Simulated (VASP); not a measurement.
# MgTl (Cmmm) in VASP: single point with r2SCAN

Aim: the single point of MgTl with r2SCAN.

All numbers are computed with VASP 6.6.1; they aren't measurements. Logs are shortened: lines on timing, memory, paths and dates and some standing lists are left out, and cuts for length are marked.

**1. The cell of the first run**

The structure is orthorhombic, space group Cmmm (No. 65). The conventional cell has a = 5.093 Å, b = 5.189 Å, c = 3.635 Å, α = 90.00°, β = 90.00°, γ = 90.00°. Within 4.1 Å of Mg (site symmetry mmm) lie 8 Tl at 3.13 to 3.17 Å and 6 Mg at 3.63 to 3.64 Å. Tl (site symmetry mmm) has 8 Mg at 3.13 to 3.17 Å and 6 Tl at 3.63 to 3.64 Å within 4.1 Å.

**2. Single point, r2SCAN (strain +0.0187 x Voigt [0, 0, 0, 1, 0, 0])**

POSCAR

```
MgTl
1.0
    3.6350000000      0.0000000000      0.0000000000
    0.0000000000      3.6350000000      0.0339872500
    0.0000000000      0.0339872500      3.6350000000
Mg Tl
1 1
Direct
    0.0000000000      0.0000000000      0.0000000000
    0.5000000000      0.5000000000      0.5000000000
```

INCAR.step1

```
SYSTEM = MgTl
ALGO = Normal
EDIFF = 1E-4
ENCUT = 520
GGA = PE
ISMEAR = 0
LASPH = .True.
LCHARG = .False.
LREAL = .False.
LWAVE = .True.
NBANDS = 14
NELM = 60
PREC = Accurate
SIGMA = 0.15
```

INCAR.step2

```
SYSTEM = MgTl
ALGO = Normal
EDIFF = 1E-6
ENCUT = 520
ISIF = 2
ISMEAR = 0
ISTART = 1
LASPH = .True.
LCHARG = .True.
LELF = .True.
LMIXTAU = .True.
LREAL = .False.
LVHAR = .True.
LWAVE = .False.
METAGGA = R2SCAN
NBANDS = 14
NELM = 60
PREC = Accurate
SIGMA = 0.15
```

KPOINTS

```
k-points
0
Gamma
  14 14 14
  0 0 0
```

Potentials or basis: VASP PAW PBE potentials, release 64 (Mg, Tl_d).

Launch:

```console
cat potpaw_PBE.64/Mg/POTCAR potpaw_PBE.64/Tl_d/POTCAR > POTCAR
cp INCAR.step1 INCAR
mpirun -np 1 vasp_std > vasp.out
cp INCAR.step2 INCAR
mpirun -np 1 vasp_std > vasp.out
```

OUTCAR:

```text
SYSTEM = MgTl
   EDIFF = 1E-6
   ENCUT = 520
   ISIF = 2
   ISMEAR = 0
   ISTART = 1
   LASPH = .True.
   LREAL = .False.
   METAGGA = R2SCAN
   NELM = 60
   PREC = Accurate

 ion  position               nearest neighbor table
   1  0.000  0.000  0.000-   2 3.13   2 3.13   2 3.13   2 3.13   2 3.17   2 3.17   2 3.17   2 3.17

   2  0.500  0.500  0.500-   1 3.13   1 3.13   1 3.13   1 3.13   1 3.17   1 3.17   1 3.17   1 3.17

  LATTYP: Found a base centered orthorhombic cell.
 ALAT       =     5.0926010693
 B/A-ratio  =     1.0188764952
 C/A-ratio  =     0.7137806301

  Lattice vectors:

 A1 = (   0.0000000000,  -0.0339872500,  -3.6350000000)
 A2 = (   0.0000000000,   3.6350000000,   0.0339872500)
 A3 = (   3.6350000000,   0.0000000000,   0.0000000000)

Analysis of symmetry for initial positions (statically):
=====================================================================
 Subroutine PRICEL returns:
 Original cell was already a primitive cell.

 Routine SETGRP: Setting up the symmetry group for a
 base centered orthorhombic supercell.

 Subroutine GETGRP returns: Found  8 space group operations
 (whereof  8 operations were pure point group operations)
 out of a pool of  8 trial point group operations.

The static configuration has the point symmetry D_2h.

Analysis of symmetry for dynamics (positions and initial velocities):
=====================================================================
 Subroutine PRICEL returns:
 Original cell was already a primitive cell.

 Routine SETGRP: Setting up the symmetry group for a
 base centered orthorhombic supercell.

 Subroutine GETGRP returns: Found  8 space group operations
 (whereof  8 operations were pure point group operations)
 out of a pool of  8 trial point group operations.

The dynamic configuration has the point symmetry D_2h.

 Subroutine INISYM returns: Found  8 space group operations
 (whereof  8 operations are pure point group operations),
 and found     1 'primitive' translations

----------------------------------------------------------------------------------------

                                     Primitive cell

  volume of cell :      48.0259

  direct lattice vectors                    reciprocal lattice vectors
     3.635000000  0.000000000  0.000000000     0.275103164  0.000000000  0.000000000
     0.000000000  3.635000000  0.033987250     0.000000000  0.275127216 -0.002572439
     0.000000000  0.033987250  3.635000000     0.000000000 -0.002572439  0.275127216

  length of vectors
     3.635000000  3.635158887  3.635158887     0.275103164  0.275139242  0.275139242

  position of ions in fractional coordinates (direct lattice)
     0.000000000  0.000000000  0.000000000
     0.500000000  0.500000000  0.500000000

  ion indices of the primitive-cell ions
   primitive index   ion index
                 1           1
                 2           2

----------------------------------------------------------------------------------------

 KPOINTS: k-points

Automatic generation of k-mesh.
 Grid dimensions read from file:
 generate k-points for:   14   14   14

 Generating k-lattice:

  Cartesian coordinates                     Fractional coordinates (reciprocal lattice)
     0.019650226  0.000000000  0.000000000     0.071428571  0.000000000  0.000000000
     0.000000000  0.019651944 -0.000183746     0.000000000  0.071428571 -0.000000000
     0.000000000 -0.000183746  0.019651944     0.000000000 -0.000000000  0.071428571

  Length of vectors
     0.019650226  0.019652803  0.019652803

  Shift w.r.t. Gamma in fractional coordinates (k-lattice)
     0.000000000  0.000000000  0.000000000

 Subroutine IBZKPT returns following result:
 ===========================================

 Found    456 irreducible k-points:

 Following reciprocal coordinates:
            Coordinates               Weight
  0.000000  0.000000  0.000000      1.000000
  0.071429  0.000000  0.000000      2.000000
  0.142857  0.000000  0.000000      2.000000
  0.214286  0.000000  0.000000      2.000000
  0.285714  0.000000  0.000000      2.000000
  0.357143  0.000000  0.000000      2.000000
[... 16 lines left out ...]
  0.428571  0.142857 -0.000000      8.000000
  0.500000  0.142857 -0.000000      4.000000
 [... further k-points ...]
   k-points           NKPTS =    456   k-points in BZ     NKDIM =    456   number of bands    NBANDS=     14
   number of dos      NEDOS =    301   number of ions     NIONS =      2
   total plane-waves  NPLWV =  21952
   dimension x,y,z NGX =    28 NGY =   28 NGZ =   28
   dimension x,y,z NGXF=    56 NGYF=   56 NGZF=   56
   ions per type =               1   1
   NGX,Y,Z   is equivalent  to a cutoff of  12.81, 12.81, 12.81 a.u.
   NGXF,Y,Z  is equivalent  to a cutoff of  25.61, 25.61, 25.61 a.u.
 SYSTEM =  MgTl
   PREC   = accura    normal or accurate (medium, high low for compatibility)
   ISTART =      1    job   : 0-new  1-cont  2-samecut
   ICHARG =      0    charge: 1-file 2-atom 10-const
   ISPIN  =      1    spin polarized calculation?
   LNONCOLLINEAR =      F non collinear calculations
   LSORBIT =      F    spin-orbit coupling
   LASPH  =      T    aspherical Exc in radial PAW
   ENCUT  =  520.0 eV  38.22 Ry    6.18 a.u.   6.76  6.76  6.76*2*pi/ulx,y,z
   NELM   =     60;   NELMIN=  2; NELMDL=  0     # of ELM steps
   EDIFF  = 0.1E-05   stopping-criterion for ELM
   LREAL  =      F    real-space projection
   EDIFFG = 0.1E-04   stopping-criterion for IOM
   NSW    =      0    number of steps for IOM
   IBRION =     -1    ionic relax: 0-MD 1-quasi-New 2-CG
   NFREE  =      0    steps in history (QN), initial steepest desc. (CG)
   ISIF   =      2    stress and relaxation
   ISYM   =      2    0-nonsym 1-usesym 2-fastsym
   POTIM  = 0.5000    time-step for ionic-motion
   TEBEG  =    0.0;   TEEND  =   0.0 temperature during run
   PSTRESS=    0.0 pullay stress
   NELECT =      15.0000    total number of electrons
   NUPDOWN=      -1.0000    fix difference up-down
   EMIN   =  10.00;   EMAX   =-10.00  energy-range for DOS
   EFERMI =   0.00;   METHOD = LEGACY
   ISMEAR =     0;   SIGMA  =   0.15  broadening in eV -4-tet -1-fermi 0-gaus
   EFERMI_NEDOS =   21; number of points for ismear=-14 and -15
   IALGO  =     38    algorithm
   IMIX   =      4    mixing-type and parameters
     AMIX     =   0.40;   BMIX     =  1.00
     AMIX_MAG =   1.60;   BMIX_MAG =  1.00
  volume/ion in A,a.u.               =      24.01       162.05
  Fermi-wavevector in a.u.,A,eV,Ry     =   1.110743  2.098999 16.786181  1.233749
  Thomas-Fermi vector in A             =   2.247298
   LORBIT       =      0    0 simple, 1 ext, 2 COOP (PROOUT), +10 PAW based schemes
   METAGGA = R2SCAN    functional components
   LHFCALC =     F    Hartree Fock is set to
   AEXX    =    0.0000 exact exchange contribution
   IVDW    =     0    specifies the selected vdW correction
   LEPSILON=     F    determine dielectric tensor
   LRPA    =     F    only Hartree local field effects (RPA)
 non-spin polarized calculation
 Gauss-broadening in eV      SIGMA  =   0.15
  energy-cutoff  :      520.00
  volume of cell :       48.03
 maximum number of plane-waves:      1328
 NGX is ok and might be reduce to    28
   NGX = 13   NGY = 13   NGZ = 13

 number of electron      14.9999994 magnetization

 Free energy of the ion-electron system (eV)
  ---------------------------------------------------
  ext. energy  EPLUGINS =         0.00000000
  ---------------------------------------------------
  free energy    TOTEN  =       -57.39650875 eV

  energy without entropy =      -57.38948241  energy(sigma->0) =      -57.39299558

 E-fermi :   5.5913     XC(G=0): -10.5103

 val. band max:        5.5770018129   @ k =   0.5000   0.2857   0.1429
 cond. band min:       5.6007479775   @ k =   0.3571  -0.4286   0.3571
 fundamental gap:      0.0237461647
 Fermi energy:         5.5912604077

 k-point     1 :       0.0000    0.0000    0.0000
  band No.  band energies     occupation
      1      -6.7412      2.00000
      2      -6.7409      2.00000
      3      -6.3757      2.00000
      4      -6.3695      2.00000
      5      -6.3629      2.00000
      6      -4.5924      2.00000
      7       8.0565      0.00000
      8       8.1248      0.00000
      9       8.2000      0.00000
     10       9.5611      0.00000
     11      11.0808      0.00000
     12      11.0832      0.00000
     13      19.8684      0.00000
     14      20.2071      0.00000

 k-point     2 :       0.0714    0.0000    0.0000
  band No.  band energies     occupation
      1      -6.7390      2.00000
      2      -6.7260      2.00000
      3      -6.3828      2.00000
      4      -6.3700      2.00000
      5      -6.3688      2.00000
      6      -4.5292      2.00000
      7       7.1801      0.00000
      8       8.1288      0.00000
      9       8.2720      0.00000
     10       9.9576      0.00000
     11      11.1123      0.00000
     12      11.7735      0.00000
     13      19.1376      0.00000
     14      19.1863      0.00000

 k-point     3 :       0.1429    0.0000    0.0000
  band No.  band energies     occupation
      1      -6.7336      2.00000
      2      -6.6844      2.00000
      3      -6.4029      2.00000
      4      -6.3896      2.00000
      5      -6.3666      2.00000
      6      -4.3383      2.00000
      7       5.7203      0.22369
      8       8.3419      0.00000
      9       8.4845      0.00000
     10      10.2544      0.00000
     11      11.1981      0.00000
     12      13.3702      0.00000
     13      17.7827      0.00000
     14      17.8549      0.00000

 k-point     4 :       0.2143    0.0000    0.0000
  band No.  band energies     occupation
      1      -6.7259      2.00000
      2      -6.6274      2.00000
      3      -6.4317      2.00000
      4      -6.4178      2.00000
      5      -6.3635      2.00000
      6      -4.0185      2.00000
      7       4.2761      2.00000
      8       8.6849      0.00000
      9       8.8270      0.00000
     10      10.5370      0.00000
     11      11.3353      0.00000
     12      15.2524      0.00000
     13      16.5062      0.00000
     14      16.5816      0.00000

 k-point     5 :       0.2857    0.0000    0.0000
  band No.  band energies     occupation
      1      -6.7172      2.00000
      2      -6.5680      2.00000
      3      -6.4632      2.00000
      4      -6.4488      2.00000
      5      -6.3601      2.00000
      6      -3.5758      2.00000
      7       2.9314      2.00000
      8       9.1370      0.00000
      9       9.2792      0.00000
     10      10.8869      0.00000
     11      11.5119      0.00000
[... 276 lines left out ...]
 k-point    22 :       0.3571    0.1429   -0.0000
  band No.  band energies     occupation
      1      -6.6713      2.00000
      2      -6.5314      2.00000
      3      -6.4793      2.00000
      4      -6.4760      2.00000
      5      -6.3832      2.00000
      6      -2.7999      2.00000
      7       2.0139      2.00000
      8       7.2776      0.00000
      9      10.0323      0.00000
     10      10.9980      0.00000
     11      12.4767      0.00000
     12      14.0848      0.00000
     13      14.4998      0.00000
     14      16.1478      0.00000

 k-point    23 :       0.4286    0.1429   -0.0000
  band No.  band energies     occupation
      1      -6.6655      2.00000
      2      -6.5534      2.00000
      3      -6.4983      2.00000
      4      -6.4400      2.00000
      5      -6.3810      2.00000
      6      -2.2659      2.00000
      7       1.0833      2.00000
      8       7.7897      0.00000
      9      10.3849      0.00000
     10      10.5481      0.00000
     11      12.7330      0.00000
     12      13.6716      0.00000
     13      13.8029      0.00000
     14      16.1197      0.00000

 k-point    24 :       0.5000    0.1429   -0.0000
  band No.  band energies     occupation
      1      -6.6634      2.00000
      2      -6.5612      2.00000
      3      -6.5051      2.00000
      4      -6.4274      2.00000
      5      -6.3802      2.00000
      6      -1.9980      2.00000
      7       0.6827      2.00000
      8       8.0548      0.00000
      9      10.0600      0.00000
     10      10.7897      0.00000
     11      13.0760      0.00000
     12      13.3721      0.00000
     13      13.3909      0.00000
     14      16.3108      0.00000

 [... further k-points ...]

------------------------ aborting loop because EDIFF is reached ----------------------------------------

  FORCE on cell =-STRESS in cart. coord.  units (eV):
  Direction    XX          YY          ZZ          XY          YZ          ZX
  --------------------------------------------------------------------------------------
  -------------------------------------------------------------------------------------
  Total       -0.1208854     -0.1166061     -0.1166061      0.0000000     -0.0320658      0.0000000
  in kB       -4.0328242     -3.8900620     -3.8900620      0.0000000     -1.0697386      0.0000000
  external PRESSURE =      -3.9376494 kB  Pullay stress =       0.0000000 kB

 VOLUME and BASIS-vectors are now :
 -----------------------------------------------------------------------------
  energy-cutoff  :      520.00
  volume of cell :       48.03
      direct lattice vectors                 reciprocal lattice vectors
     3.635000000  0.000000000  0.000000000     0.275103164  0.000000000  0.000000000
     0.000000000  3.635000000  0.033987250     0.000000000  0.275127216 -0.002572439
     0.000000000  0.033987250  3.635000000     0.000000000 -0.002572439  0.275127216

 POSITION                                       TOTAL-FORCE (eV/Angst)
 -----------------------------------------------------------------------------------
      0.00000      0.00000      0.00000         0.000000      0.000000      0.000000
      1.81750      1.83449      1.83449         0.000000     -0.000000      0.000000
 -----------------------------------------------------------------------------------
    total drift:                                0.000000      0.000000      0.000000

  FREE ENERGIE OF THE ION-ELECTRON SYSTEM (eV)
  ---------------------------------------------------
  free  energy   TOTEN  =       -57.3965087508 eV

  energy  without entropy=      -57.3894824133  energy(sigma->0) =      -57.39299558
```

Run time: 5.8 min. Hardware: 1 thread of Intel Xeon 6975P-C (Granite Rapids), shared host; peak memory 0.44 GiB.

Results:

- Free energy: -57.3965 eV
- Pressure: -0.4 GPa
- Band gap on the k mesh: zero (an odd number of electrons rules out a gap without spin polarisation)

Stress tensor (GPa, compression positive):
```
-0.40  0.00  0.00
 0.00 -0.39 -0.11
 0.00 -0.11 -0.39
```

Caveat: the cell differs from its parent crystal (strain +0.0187 x Voigt [0, 0, 0, 1, 0, 0]); the PAW data sets were made with another functional, which shifts forces and pressure a little; spin-orbit coupling is left out, which moves the levels of the heavy elements.

The gap in the log of VASP goes by the Fermi energy; the results here count the filled bands.